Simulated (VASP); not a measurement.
# Dynamics of In2HgTe4 at finite temperature, part 4 of 4

Wanted: temperature and structure of In2HgTe4 along a short trajectory. The start is a cell from a database of measured crystal structures.

VASP 6.6.1; PBEsol; plane waves and PAW (Hg, Te, In).

So far. Step 2 (Relax the host): The run ended after 12 ionic steps, 0.183 eV below its first step, once forces and stress met EDIFFG = -0.02.

### 3. Molecular dynamics (continued)

From OUTCAR (step 3):

```text
 Found      1 irreducible k-points:

   k-points           NKPTS =      1   k-points in BZ     NKDIM =      1   number of bands    NBANDS=    100

   dimension x,y,z NGX =    48 NGY =   32 NGZ =   56
   dimension x,y,z NGXF=    96 NGYF=   64 NGZF=  112

   ENCUT  =  220.0 eV  16.17 Ry    4.02 a.u.  14.97 10.69 18.39*2*pi/ulx,y,z

   NELECT =     168.0000    total number of electrons

 E-fermi :   3.8835

 k-point     1 :       0.0000    0.0000    0.0000
  band No.  band energies     occupation
    ...
     81       3.1769      1.99978
     82       3.3740      1.99719
     83       3.6329      1.92387
     84       3.8255      1.35737
     85       3.9353      0.67848
     86       4.2043      0.03157
     87       4.3247      0.00677
     88       4.3484      0.00499
     89       4.6348      0.00012
     90       4.7099      0.00005
    ...

  Total       22.5204384     21.3693732     -1.5003214      4.0951559     -1.2411096     -0.8018944
  in kB       37.3456309     35.4368202     -2.4879822      6.7909948     -2.0581314     -1.3297811
  external PRESSURE =      23.4314896 kB  Pullay stress =       0.0000000 kB

  energy-cutoff  :      220.00
  volume of cell :      966.16
      direct lattice vectors                 reciprocal lattice vectors
     0.000000000  0.000000000 12.374162820     0.080023788  0.080023788  0.080813548
     6.248142141 -6.248142122  0.000000000     0.080023788 -0.080023788  0.000000000
     6.248142122  6.248142141-12.374162820     0.080023788  0.080023788  0.000000000

 POSITION                                       TOTAL-FORCE (eV/Angst)
 -----------------------------------------------------------------------------------
     12.32033     -0.01555      0.15029         0.185537      0.425268     -0.830730
      3.14755      2.89136      6.01543         0.825954      0.811495     -0.682274
      3.17102     -2.92623      6.27324         0.308959     -0.380684      0.117389
      6.27828      0.03951     -0.02748         0.444951     -0.128453      0.680607
      1.72371     -1.46324      4.53272         0.471496     -0.801273     -1.868993
      4.77500      1.60756     -1.59818        -0.593599      0.340206     -0.603206
      4.61901     -4.46749     10.36545         0.032461     -0.101239      0.505595
      8.17839     -1.35663      4.31145         0.262868      0.294347      0.757385
      7.85885     -4.57268      7.71595        -0.930883     -0.651626      0.697401
     10.85993     -1.50574      1.91767         0.158308     -0.093213      0.559524
      4.39579     -1.23401      1.81391        -0.172221      0.601565     -0.416257
      7.67432      1.98659     -4.42125         0.230779     -0.689536      0.384755
      7.57562     -1.76249     -1.63698         0.963902     -0.162367     -0.167613
     10.79823      1.62724     -7.93722         0.199053     -0.505471      0.110153
      4.48936      1.00693      4.07229        -0.468274     -0.205793      0.367039
      7.56837      4.43274     -1.80997        -0.482285      0.412179      0.217643
      7.58692     -4.56014      1.80151         0.280643     -0.009540     -0.023025
      5.24477      4.10619     -4.49791        -1.045475      1.007158     -0.470826
      5.05175     -1.72527      7.86337         0.035413      0.775321      0.521547
      8.08385      1.40391      1.83193        -0.362330     -0.117172     -0.023231
      0.11421     -0.10594      5.99337        -1.689815      1.031094      1.590351
      3.22086      3.11491      0.17491        -0.880829     -0.126721     -0.318426
      9.11995      3.36797    -12.16744         0.554097     -0.656774     -0.602243
      6.32870      0.23302     -6.22847         0.174130     -0.433259     -0.032999
      6.12328     -2.69788      3.27043         0.048333     -0.693279     -0.030143
      9.43274     -0.13500     -3.24877        -0.242306     -0.759059      0.258402
      3.04827     -0.13438      9.30159         0.854943      0.029037     -0.241887
      6.18571      2.87831      3.30994         0.900051      0.797635     -0.505592
 -----------------------------------------------------------------------------------
    total drift:                                0.063862      0.009848     -0.049652

  FREE ENERGIE OF THE ION-ELECTRON SYSTEM (eV)
  ---------------------------------------------------
  free  energy   TOTEN  =       -78.0541484346 eV

  energy  without entropy=      -77.8112101825  energy(sigma->0) =      -77.93267931

[... 3 further parts left out ...]
```

Rows from the run:

```
time (fs)  T (K)  potential (meV/atom)
      2.0    902                   0.0
     28.0    664                  19.7
     56.0    866                  31.4
     82.0    741                  42.1
    108.0    861                  49.0
    134.0    919                  60.0
    162.0   1010                  66.9
    188.0    865                  77.1
    214.0    818                  81.6
    240.0    872                  94.0
    268.0    849                  90.2
    294.0    797                  90.4
    320.0    993                  91.9
    346.0    971                  85.5
    374.0    966                  73.0
    400.0    996                  77.7
```

Mean square displacement at the end: Hg 0.047 Å², Te 0.094 Å², In 0.093 Å².

Positions (Å) and forces (eV/Å) at 400.0 fs:

```xyz
28
Lattice="0.000 0.000 12.374 6.248 -6.248 0.000 6.248 6.248 -12.374" Properties=species:S:1:pos:R:3:forces:R:3 pbc="T T T"
Hg   12.320   -0.016    0.150    0.186    0.425   -0.831
Hg    3.148    2.891    6.015    0.826    0.811   -0.682
Hg    3.171   -2.926    6.273    0.309   -0.381    0.117
Hg    6.278    0.040   -0.027    0.445   -0.128    0.681
Te    1.724   -1.463    4.533    0.471   -0.801   -1.869
Te    4.775    1.608   -1.598   -0.594    0.340   -0.603
Te    4.619   -4.467   10.365    0.032   -0.101    0.506
Te    8.178   -1.357    4.311    0.263    0.294    0.757
Te    7.859   -4.573    7.716   -0.931   -0.652    0.697
Te   10.860   -1.506    1.918    0.158   -0.093    0.560
Te    4.396   -1.234    1.814   -0.172    0.602   -0.416
Te    7.674    1.987   -4.421    0.231   -0.690    0.385
Te    7.576   -1.762   -1.637    0.964   -0.162   -0.168
Te   10.798    1.627   -7.937    0.199   -0.505    0.110
Te    4.489    1.007    4.072   -0.468   -0.206    0.367
Te    7.568    4.433   -1.810   -0.482    0.412    0.218
Te    7.587   -4.560    1.802    0.281   -0.010   -0.023
Te    5.245    4.106   -4.498   -1.045    1.007   -0.471
Te    5.052   -1.725    7.863    0.035    0.775    0.522
Te    8.084    1.404    1.832   -0.362   -0.117   -0.023
In    0.114   -0.106    5.993   -1.690    1.031    1.590
In    3.221    3.115    0.175   -0.881   -0.127   -0.318
In    9.120    3.368  -12.167    0.554   -0.657   -0.602
In    6.329    0.233   -6.228    0.174   -0.433   -0.033
In    6.123   -2.698    3.270    0.048   -0.693   -0.030
In    9.433   -0.135   -3.249   -0.242   -0.759    0.258
In    3.048   -0.134    9.302    0.855    0.029   -0.242
In    6.186    2.878    3.310    0.900    0.798   -0.506
```

This step gave:

| Quantity | Value |
| --- | --- |
| electronic cycles | 846 |
| electrons | 168 |
| mean temperature over the second half | 858.4 K |
| mean potential energy over the second half | -2.779 eV/atom |

The pair distribution g(r) has structure finer than the step of the table below, so its rows give means over 0.25 Å, whole bins alone (the curve runs from 0.0429 to 5.96 Å). Peaks (Å: height): Te-Te 4.071: 2.61, 4.500: 2.91; Te-In 2.786: 6.69, 5.014: 3.21; Te-Hg 2.786: 6.69, 5.186: 3.22; In-In 4.329: 4.66; In-Hg 4.329: 9.81.

Second half of the stage. The pair distribution g(r) by r; means over each step:

```
r (Å)   Te-Te    Te-In   Te-Hg   In-In    In-Hg  Hg-Hg
 2.25       0        0       0       0        0      0
 2.50       0     1.03    1.22       0        0      0
 2.75       0     5.70    5.64       0        0      0
 3.00  0.0450     2.45    2.51       0        0      0
 3.25   0.176    0.487   0.374       0        0      0
 3.50   0.269  0.00955       0       0        0      0
 3.75    1.02        0       0  0.0263  0.00656      0
 4.00    2.25  0.00849       0   0.882    0.861      0
 4.25    2.12   0.0825  0.0137    2.97     6.30      0
 4.50    2.66    0.370   0.378    3.11     6.86      0
 4.75    2.42     1.56    1.34   0.775     1.73      0
 5.00   0.840     2.85    2.54   0.212   0.0868      0
 5.25   0.209     2.48    2.57       0        0      0
 5.50   0.116     1.14    1.41  0.0829        0      0
 5.75   0.165    0.371   0.336   0.416    0.164  0.106
```

Beyond half the shortest lattice vector, 4.4 Å, g(r) counts periodic images.

From every step, with the plain mean of all displacements taken off; figures from the saved frames alone differ a little. Mean square displacement against time:

```
time (fs)  Hg (Å²)  Te (Å²)  In (Å²)
       20   0.0025   0.0039   0.0082
       40   0.0065   0.0119   0.0201
       60    0.013   0.0222   0.0265
       80   0.0187    0.031   0.0262
      100    0.019   0.0382   0.0322
      120   0.0212   0.0493   0.0284
      140   0.0299   0.0576   0.0267
      160   0.0267   0.0642   0.0322
      180   0.0243   0.0755   0.0422
      200   0.0237   0.0843   0.0529
      220   0.0302   0.0845   0.0594
      240    0.027   0.0796   0.0693
      260   0.0338   0.0826   0.0742
      280   0.0335   0.0908   0.0805
      300   0.0296   0.0936   0.0857
      320   0.0319     0.09   0.0856
      340   0.0479   0.0869   0.0832
      360   0.0418   0.0911   0.0797
      380   0.0425   0.0975   0.0887
```

### 4. Outcome

| Item | Value |
| --- | --- |
| stage 1 (andersen, 900 to 900 K) | mean temperature over the second half 858 K |

Over the second half of the last stage the temperature averages 858 K, against a target of 900 K at its end. The stage lasts 398 fs, and over its second half the mean square displacements average 0.035 Å² for Hg, 0.088 Å² for Te and 0.078 Å² for In. In the last stage some displacements still grow at the end, so the places and amplitudes are not settled. The run is short and the cell small, so averages carry sampling noise and a crystal can overheat past its melting point. Pair distances beyond half the cell's width count periodic images.

Wall times of the underlying runs (VASP, PBEsol, In2HgTe4), all on 4 MPI ranks of AMD EPYC 7R43 (Zen 3), shared host:

| run | atoms | k-mesh | cutoff | wall time |
| --- | --- | --- | --- | --- |
| cell relaxation | 7 | 4×4×4 | 350 eV | 3.5 min |
| dynamics of 200 steps | 28 | 1×1×1 | 220 eV | 7.4 min |

[Lines on the potential files, build, host, timing and source positions are cut from VASP's logs without a mark.]

[Logs are printed without paths, hosts, clocks, repeated set-up lines and the standing remarks that a program may print on its own settings, such as how far it seeks lower states.]

[Hosts, paths, dates, database ids (printed as entryN), source tags and the programs' standing remarks are cut or masked in the printed files.]

[Runs that stopped without an error message from VASP are left out.]
